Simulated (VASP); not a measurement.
# GaP: quasiparticle gap under strain, part 2 of 4

Wanted: the deformation potential of the gap of GaP, from G0W0. The cell is of the zinc-blende type, one of the forms listed for this formula. The start is a cell from a database of measured crystal structures.

VASP 6.6.1, plane waves and PAW; the level of theory is named at each step.

So far, quasiparticle gap on the mesh (eV): step 3 (G0W0) 2.18. Also gap on the k-mesh (eV): step 2 (empty bands) 1.65.

### Step 4. Ground state of a strained cell, scale 0.94

This step: PBE; plane waves and PAW (Ga_d_GW, P_GW) (VASP 6.6.1).

The volume is scaled by 0.94, at the same cutoff, mesh and band count, and the chain is run again.

File INCAR:

```
SYSTEM = GaP
PREC = Accurate
ENCUT = 430
EDIFF = 1E-08
NELM = 100
ISMEAR = 0
SIGMA = 0.01
LREAL = .FALSE.
ALGO = Normal
GGA = PE
NBANDS = 15
LORBIT = 11
LWAVE = .TRUE.
LCHARG = .FALSE.
KPAR = 8
```

File POSCAR:

```
GaP
1.0
    0.0000000000      2.6696170428      2.6696170428
    2.6696170428      0.0000000000      2.6696170428
    2.6696170428      2.6696170428      0.0000000000
Ga P
1 1
Direct
    0.0000000000      0.0000000000      0.0000000000
    0.7500000000      0.7500000000      0.7500000000
```

File KPOINTS:

```
Automatic mesh
0
Gamma
6 6 6
0 0 0
```

PAW data sets: Ga_d_GW and P_GW (PBE family, release 64).

Run with:

```
$ mpirun -np 8 vasp_std
```

The log of the run:

```text
[banner, memory and clock lines left out]
running    8 mpi-ranks, on    1 nodes
 distrk:  each k-point on    1 cores,    8 groups
 distr:  one band on    1 cores,    1 groups

 POSCAR found type information on POSCAR GaP
 POSCAR found :  2 types and       2 ions
 [... a notice as in an earlier step ...]

 LDA part: xc-table for (Slater+PW92), standard interpolation
 POSCAR, INCAR and KPOINTS ok, starting setup
 FFT: planning ... GRIDC
 FFT: planning ... GRID_SOFT
 FFT: planning ... GRID
 WAVECAR not read
 entering main loop
       N       E                     dE             d eps       ncg     rms          rms(c)
DAV:   1     0.127410966389E+03    0.12741E+03   -0.93878E+03   488   0.135E+03
DAV:   2     0.690418126717E+00   -0.12672E+03   -0.12155E+03   557   0.340E+02
DAV:   3    -0.895153922790E+01   -0.96420E+01   -0.96030E+01   663   0.116E+02
DAV:   4    -0.928683232541E+01   -0.33529E+00   -0.33518E+00   731   0.230E+01
DAV:   5    -0.930271477802E+01   -0.15882E-01   -0.15882E-01   736   0.324E+00    0.515E+00
DAV:   6    -0.903150778596E+01    0.27121E+00   -0.46910E-01   776   0.155E+01    0.291E+00
DAV:   7    -0.899542999758E+01    0.36078E-01   -0.11461E-01   665   0.294E+00    0.103E+00
DAV:   8    -0.899556429944E+01   -0.13430E-03   -0.83677E-03   589   0.679E-01    0.164E-01
DAV:   9    -0.899588112250E+01   -0.31682E-03   -0.12349E-03   695   0.327E-01    0.486E-02
DAV:  10    -0.899601895126E+01   -0.13783E-03   -0.16743E-04   612   0.131E-01    0.133E-02
DAV:  11    -0.899603154648E+01   -0.12595E-04   -0.22392E-05   748   0.591E-02    0.288E-03
DAV:  12    -0.899603220276E+01   -0.65629E-06   -0.11775E-06   603   0.972E-03    0.850E-04
DAV:  13    -0.899603223034E+01   -0.27575E-07   -0.66024E-08   725   0.189E-03    0.104E-04
DAV:  14    -0.899603223256E+01   -0.22196E-08   -0.33512E-09   450   0.577E-04
   1 F= -.89960322E+01 E0= -.89960322E+01  d E =-.986807E-13
 writing wavefunctions
```

Elapsed: 3.4 s, on 8 MPI ranks of Intel Xeon Platinum 8259CL at 2.50GHz (Skylake/Cascade Lake), shared host; peak memory 1.3 GiB; 22 s of CPU time.

OUTCAR, selected parts (step 4):

```text
  LATTYP: Found a face centered cubic cell.
 ALAT       =     5.3392340856

The static configuration has the point symmetry T_d .

 Found     16 irreducible k-points:

   k-points           NKPTS =     16   k-points in BZ     NKDIM =     16   number of bands    NBANDS=     15

   ENCUT  =  430.0 eV  31.60 Ry    5.62 a.u.   6.38  6.38  6.38*2*pi/ulx,y,z

   NELECT =      18.0000    total number of electrons

 E-fermi :   5.0456

 k-point     1 :       0.0000    0.0000    0.0000
  band No.  band energies     occupation
    ...
      5      -9.5523      2.00000
      6      -7.9783      2.00000
      7       5.0004      2.00000
      8       5.0004      2.00000
      9       5.0004      2.00000
     10       7.3412      0.00000
     11       8.8565      0.00000
     12       8.8565      0.00000
     13       8.8565      0.00000
     14      14.0910      0.00000
    ...

 k-point     2 :       0.1667    0.0000    0.0000
  band No.  band energies     occupation
    ...
      5      -9.5523      2.00000
      6      -7.5910      2.00000
      7       2.5522      2.00000
      8       4.5917      2.00000
      9       4.5917      2.00000
     10       7.6742      0.00000
     11       9.4470      0.00000
     12       9.4470      0.00000
     13      10.2698      0.00000
     14      13.9599      0.00000
    ...

  Total        2.0663243      2.0663243      2.0663243      0.0000000      0.0000000      0.0000000
  in kB       87.0025888     87.0025888     87.0025888      0.0000000      0.0000000      0.0000000
  external PRESSURE =      87.0025888 kB  Pullay stress =       0.0000000 kB

  energy-cutoff  :      430.00
  volume of cell :       38.05
      direct lattice vectors                 reciprocal lattice vectors
     0.000000000  2.669617043  2.669617043    -0.187292781  0.187292781  0.187292781
     2.669617043  0.000000000  2.669617043     0.187292781 -0.187292781  0.187292781
     2.669617043  2.669617043  0.000000000     0.187292781  0.187292781 -0.187292781

 POSITION                                       TOTAL-FORCE (eV/Angst)
 -----------------------------------------------------------------------------------
      0.00000      0.00000      0.00000         0.000000      0.000000      0.000000
      4.00443      4.00443      4.00443        -0.000000     -0.000000     -0.000000
 -----------------------------------------------------------------------------------
    total drift:                               -0.000010     -0.000010     -0.000010

  FREE ENERGIE OF THE ION-ELECTRON SYSTEM (eV)
  ---------------------------------------------------
  free  energy   TOTEN  =        -8.9960322326 eV

  energy  without entropy=       -8.9960322326  energy(sigma->0) =       -8.99603223

 total charge
# of ion       s       p       d       tot
------------------------------------------
    1        0.859   0.920   9.977  11.756
    2        1.117   1.773   0.054   2.943
--------------------------------------------------
tot          1.976   2.693  10.031  14.700

[... 3 parts as in an earlier step ...]

[... 6 further parts left out ...]
```

This step gave:

```
free energy (TOTEN)            : -8.996 eV
Fermi energy                   : 5.046 eV
pressure                       : 8.700 GPa
gap on the k-mesh              : 1.509 eV
least direct gap on the k-mesh : 2.341 eV
```

The run ends at a pressure of 8.70 GPa.

### Step 5. Empty bands, scale 0.94

The empty bands are made again, for the run that follows.

File INCAR:

```
SYSTEM = GaP
PREC = Accurate
ENCUT = 430
ISMEAR = 0
SIGMA = 0.01
LREAL = .FALSE.
GGA = PE
NBANDS = 176
ALGO = Exact
NELM = 1
LWAVE = .TRUE.
LCHARG = .FALSE.
LOPTICS = .TRUE.
NEDOS = 1000
CSHIFT = 0.1
```

POSCAR is that of step 4.

KPOINTS is that of step 4.

Run with:

```
$ mpirun -np 8 vasp_std
```

The log of the run:

```text
[banner, memory and clock lines left out]
running    8 mpi-ranks, on    1 nodes
[...]
[... a notice as in an earlier step ...]

 LDA part: xc-table for (Slater+PW92), standard interpolation
 found WAVECAR, reading the header
  number of bands has changed, file:    15 present:   176
  trying to continue reading WAVECAR, but it might fail
 POSCAR, INCAR and KPOINTS ok, starting setup
[...]
reading WAVECAR
 random initialization beyond band           15
 the WAVECAR file was read successfully
 initial charge from wavefunction
 entering main loop
       N       E                     dE             d eps       ncg     rms          rms(c)
DIA:   1    -0.899603223095E+01   -0.89960E+01    0.00000E+00     0   0.000E+00
   1 F= -.89960322E+01 E0= -.89960322E+01  d E =-.514553E-34
 writing wavefunctions
 optical routines
 imaginary and real dielectric function
 recalculating local potential from charge density
 direction            1
 direction            2
 direction            3
```

It took 5.6 s on 8 MPI ranks; peak memory 1.2 GiB; 40 s of CPU time.

From OUTCAR (step 5):

```text
  Total        2.0668869      2.0668869      2.0668869      0.0000000      0.0000000      0.0000000
  in kB       87.0262758     87.0262758     87.0262758      0.0000000      0.0000000      0.0000000
  external PRESSURE =      87.0262758 kB  Pullay stress =       0.0000000 kB

  FREE ENERGIE OF THE ION-ELECTRON SYSTEM (eV)
  ---------------------------------------------------
  free  energy   TOTEN  =        -8.9960322310 eV

  energy  without entropy=       -8.9960322310  energy(sigma->0) =       -8.99603223

[... 3 parts as in an earlier step ...]

[... 1 further part left out ...]
[key lines of the parts left out:]
E-fermi :   5.0837
```

### Step 6. G0W0, scale 0.94

This step: G0W0 on PBE; plane waves and PAW (Ga_d_GW, P_GW) (VASP 6.6.1).

G0W0 on the strained cell, with unchanged settings.

File INCAR:

```
SYSTEM = GaP
PREC = Accurate
ENCUT = 430
ISMEAR = 0
SIGMA = 0.01
LREAL = .FALSE.
GGA = PE
NBANDS = 176
ALGO = EVGW0
NELMGW = 1
ENCUTGW = 150
NOMEGA = 48
PRECFOCK = Fast
NBANDSGW = 24
LWAVE = .FALSE.
LCHARG = .FALSE.
```

POSCAR is that of step 5.

KPOINTS is that of step 5.

Run with:

```
$ mpirun -np 8 vasp_std
```

The log of the run:

```text
[banner, memory and clock lines left out]
running    8 mpi-ranks, on    1 nodes
[...]
[... a notice as in an earlier step ...]

 [... a notice as in an earlier step ...]

 LDA part: xc-table for (Slater+PW92), standard interpolation
 found WAVECAR, reading the header
 POSCAR, INCAR and KPOINTS ok, starting setup
[...]
reading WAVECAR
 the WAVECAR file was read successfully
 initial charge from wavefunction
 available memory per node:     67.60 GB, setting MAXMEM to     69219

 The Fermi energy was updated, please check that it is located mid-gap
 values below the HOMO (VB) or above the LUMO (CB) will cause erroneous energies
 E-fermi :   5.7550

 calculate exact exchange contribution
 the WAVEDER file was read successfully
energies w=
    0.000    0.000    0.593    0.000    1.183    0.000    1.768    0.000
    2.347    0.000    2.917    0.000    3.478    0.000    4.029    0.000
    4.570    0.000    5.101    0.000    5.622    0.000    6.135    0.000
[...]
total number of BLAS operations       3519.80 Gflops
NQ=  12   -0.3333    0.3333    0.0000,
|.........|.........|.........|.........|.........|.........|.........|.........
 performed      19342000 updates of chi_q(r,r)
 total number of BLAS operations       3910.36 Gflops
NQ=  13    0.5000    0.5000    0.0000,
|.........|.........|.........|.........|.........|.........|.........|.........
 performed      20379000 updates of chi_q(r,r)
 total number of BLAS operations       4097.18 Gflops
NQ=  14    0.5000    0.3333    0.1667,
|.........|.........|.........|.........|.........|.........|.........|.........
 performed      22717000 updates of chi_q(r,r)
 total number of BLAS operations       4552.54 Gflops
NQ=  15   -0.3333    0.3333    0.1667,
|.........|.........|.........|.........|.........|.........|.........|.........
 performed      24920000 updates of chi_q(r,r)
 total number of BLAS operations       5015.21 Gflops
NQ=  16   -0.3333    0.5000    0.1667,
|.........|.........|.........|.........|.........|.........|.........|.........
 performed      26743000 updates of chi_q(r,r)
 total number of BLAS operations       5398.08 Gflops
 resolving degeneracies of screened two electron integrals

 calculate QP shifts <psi_nk| G(iteration)W_0 |psi_nk>: iteration 1
 entering main loop
```

Wall time 3.1 min (8 MPI ranks); peak memory 2.4 GiB; 25 min of CPU time.

From OUTCAR (step 6):

```text
 QP shifts <psi_nk| G(iteration)W_0 |psi_nk>: iteration 1
 for sc-GW calculations column KS-energies equals QP-energies in previous step
 and V_xc(KS)=  KS-energies - (<T + V_ion + V_H > + <T+V_H+V_ion>^1  + <V_x>^1)
 k-point   1 :       0.0000    0.0000    0.0000
  band No.  KS-energies  QP-energies   sigma(KS)   V_xc(KS)     V^pw_x(r,r')   Z            occupation Imag(sigma)
    ...
      6      -7.9783      -8.5378     -12.3257     -11.4694     -18.9153       0.6535       2.0000       1.0599
      7       5.0003       4.3892     -13.6270     -12.8307     -14.6131       0.7675       2.0000       0.0318
      8       5.0003       4.3892     -13.6270     -12.8307     -14.6131       0.7675       2.0000       0.0318
      9       5.0003       4.3892     -13.6270     -12.8307     -14.6131       0.7675       2.0000       0.0318
     10       7.3412       7.6770     -11.2284     -11.6632      -6.9476       0.7724       0.0000      -0.0730
     11       8.8565       9.0506     -10.4433     -10.6946      -6.1035       0.7724       0.0000      -0.0764
     12       8.8565       9.0506     -10.4433     -10.6946      -6.1035       0.7724       0.0000      -0.0764
     13       8.8565       9.0506     -10.4433     -10.6946      -6.1035       0.7724       0.0000      -0.0764
    ...

[... 2 parts as in an earlier step ...]

[... 1 further part left out ...]
[key lines of the parts left out:]
E-fermi :   5.7550
```

The gap is now 2.072 eV, -104 meV against the unstrained cell. Spin-orbit coupling is left out.

### Step 7. Ground state of a strained cell, scale 0.97

This step: PBE; plane waves and PAW (Ga_d_GW, P_GW) (VASP 6.6.1).

The volume is scaled by 0.97, at the same cutoff, mesh and band count, and the chain is run again.

File INCAR:

```
SYSTEM = GaP
PREC = Accurate
ENCUT = 430
EDIFF = 1E-08
NELM = 100
ISMEAR = 0
SIGMA = 0.01
LREAL = .FALSE.
ALGO = Normal
GGA = PE
NBANDS = 15
LORBIT = 11
LWAVE = .TRUE.
LCHARG = .FALSE.
KPAR = 8
```

File POSCAR:

```
GaP
1.0
    0.0000000000      2.6977203400      2.6977203400
    2.6977203400      0.0000000000      2.6977203400
    2.6977203400      2.6977203400      0.0000000000
Ga P
1 1
Direct
    0.0000000000      0.0000000000      0.0000000000
    0.7500000000      0.7500000000      0.7500000000
```

KPOINTS is that of step 6.

Run with:

```
$ mpirun -np 8 vasp_std
```

The log of the run:

```text
[... set-up lines as in an earlier step ...]
 entering main loop
       N       E                     dE             d eps       ncg     rms          rms(c)
DAV:   1     0.121009484292E+03    0.12101E+03   -0.95150E+03   512   0.136E+03
DAV:   2    -0.624609002252E-01   -0.12107E+03   -0.11678E+03   529   0.331E+02
DAV:   3    -0.903166805060E+01   -0.89692E+01   -0.89154E+01   669   0.113E+02
DAV:   4    -0.934346856477E+01   -0.31180E+00   -0.31170E+00   768   0.217E+01
[...]
DAV:  12    -0.905068055374E+01   -0.65683E-06   -0.12874E-06   630   0.961E-03    0.705E-04
DAV:  13    -0.905068056965E+01   -0.15909E-07   -0.53259E-08   728   0.185E-03    0.105E-04
DAV:  14    -0.905068057282E+01   -0.31682E-08   -0.36282E-09   492   0.586E-04
   1 F= -.90506806E+01 E0= -.90506806E+01  d E =-.382075E-17
 writing wavefunctions
```

Run time: 3.4 s. Hardware: 8 MPI ranks; peak memory 1.3 GiB; 23 s of CPU time.

From OUTCAR (step 7):

```text
  Total        1.3111744      1.3111744      1.3111744      0.0000000      0.0000000     -0.0000000
  in kB       53.4995656     53.4995656     53.4995656      0.0000000      0.0000000     -0.0000000
  external PRESSURE =      53.4995656 kB  Pullay stress =       0.0000000 kB

 POSITION                                       TOTAL-FORCE (eV/Angst)
 -----------------------------------------------------------------------------------
      0.00000      0.00000      0.00000        -0.000000     -0.000000      0.000000
      4.04658      4.04658      4.04658         0.000000      0.000000     -0.000000
 -----------------------------------------------------------------------------------
    total drift:                               -0.000011     -0.000011     -0.000011

  FREE ENERGIE OF THE ION-ELECTRON SYSTEM (eV)
  ---------------------------------------------------
  free  energy   TOTEN  =        -9.0506805728 eV

  energy  without entropy=       -9.0506805728  energy(sigma->0) =       -9.05068057

[... 1 part as in an earlier step ...]

[... 2 further parts left out ...]
[key lines of the parts left out:]
E-fermi :   4.7276
```

The run ends at a pressure of 5.35 GPa.

### Step 8. Empty bands, scale 0.97

The empty bands are made again, for the run that follows.

File INCAR:

```
SYSTEM = GaP
PREC = Accurate
ENCUT = 430
ISMEAR = 0
SIGMA = 0.01
LREAL = .FALSE.
GGA = PE
NBANDS = 176
ALGO = Exact
NELM = 1
LWAVE = .TRUE.
LCHARG = .FALSE.
LOPTICS = .TRUE.
NEDOS = 1000
CSHIFT = 0.1
```

POSCAR is that of step 7.

KPOINTS is that of step 7.

Run with:

```
$ mpirun -np 8 vasp_std
```

The log of the run:

```text
[... set-up lines as in an earlier step ...]
 entering main loop
       N       E                     dE             d eps       ncg     rms          rms(c)
DIA:   1    -0.905068057149E+01   -0.90507E+01    0.00000E+00     0   0.000E+00
   1 F= -.90506806E+01 E0= -.90506806E+01  d E =-.377279E-21
 writing wavefunctions
 optical routines
 imaginary and real dielectric function
 recalculating local potential from charge density
 direction            1
 direction            2
 direction            3
```

Run time: 6 s. Hardware: 8 MPI ranks; peak memory 1.2 GiB; 44 s of CPU time.

OUTCAR, selected parts (step 8):

```text
  Total        1.3123811      1.3123811      1.3123811     -0.0000000      0.0000000     -0.0000000
  in kB       53.5488038     53.5488038     53.5488038     -0.0000000      0.0000000     -0.0000000
  external PRESSURE =      53.5488038 kB  Pullay stress =       0.0000000 kB

 POSITION                                       TOTAL-FORCE (eV/Angst)
 -----------------------------------------------------------------------------------
      0.00000      0.00000      0.00000         0.000000     -0.000000     -0.000000
      4.04658      4.04658      4.04658        -0.000000      0.000000      0.000000
 -----------------------------------------------------------------------------------
    total drift:                               -0.000011     -0.000011     -0.000011

  FREE ENERGIE OF THE ION-ELECTRON SYSTEM (eV)
  ---------------------------------------------------
  free  energy   TOTEN  =        -9.0506805715 eV

  energy  without entropy=       -9.0506805715  energy(sigma->0) =       -9.05068057

[... 2 parts as in an earlier step ...]

[... 1 further part left out ...]
[key lines of the parts left out:]
E-fermi :   4.7354
```

(Continued in part 3 of 4.)

[Lines on the potential files, build, host, timing and source positions are cut from VASP's logs without a mark.]

[Logs are printed without paths, hosts, clocks, repeated set-up lines and the standing remarks that a program may print on its own settings, such as how far it seeks lower states.]

[Hosts, paths, dates, database ids (printed as entryN), source tags and the programs' standing remarks are cut or masked in the printed files.]

[Pressures printed for these runs are not shown converged in the cutoff: they can be off by several GPa and have the wrong sign.]

[In band tables of VASP the shares of atoms and orbitals are scaled to a sum of 1 inside the atoms' spheres.]
